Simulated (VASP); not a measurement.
Hf7Pt8 (a cell with a defect), 15 atoms in the cell. The cell holds a defect, 15 atoms: a = 6.447 Å, b = 6.447 Å, c = 6.447 Å, α = 90.00°, β = 90.00°, γ = 90.00°. 

| Quantity | Value |
| --- | --- |
| Program | VASP 6.6.1 |
| Task | single point |
| Functional | PBE |
| Potentials or basis | VASP PAW PBE potentials, release 64 (Hf_pv, Pt) |
| Cutoff | 520 eV |
| k mesh | 2 × 2 × 2 |
| Occupations | methfessel-paxton, width 0.15 eV |
| Spin | no spin polarisation |
| Dipole correction | no |
| Further INCAR settings | LREAL = Auto; ALGO = Fast; EDIFF = 1e-06; NBANDS = 88 |

Potentials or basis: VASP PAW PBE potentials, release 64 (Hf_pv, Pt).

Launch:

```sh
$ cat potpaw_PBE.64/Hf_pv/POTCAR potpaw_PBE.64/Pt/POTCAR > POTCAR
$ mpirun -np 1 vasp_std > vasp.out
```

Hardware: 1 thread of Intel(R) Xeon(R) Platinum 8488C (Sapphire Rapids) (shared host).

Question: How long does it take, and how much memory?

Answer: Run time: 6.4 min on 1 thread of Intel(R) Xeon(R) Platinum 8488C (Sapphire Rapids) (shared host), peak memory 0.39 GiB. Counts: scf iterations 17, k points 8.
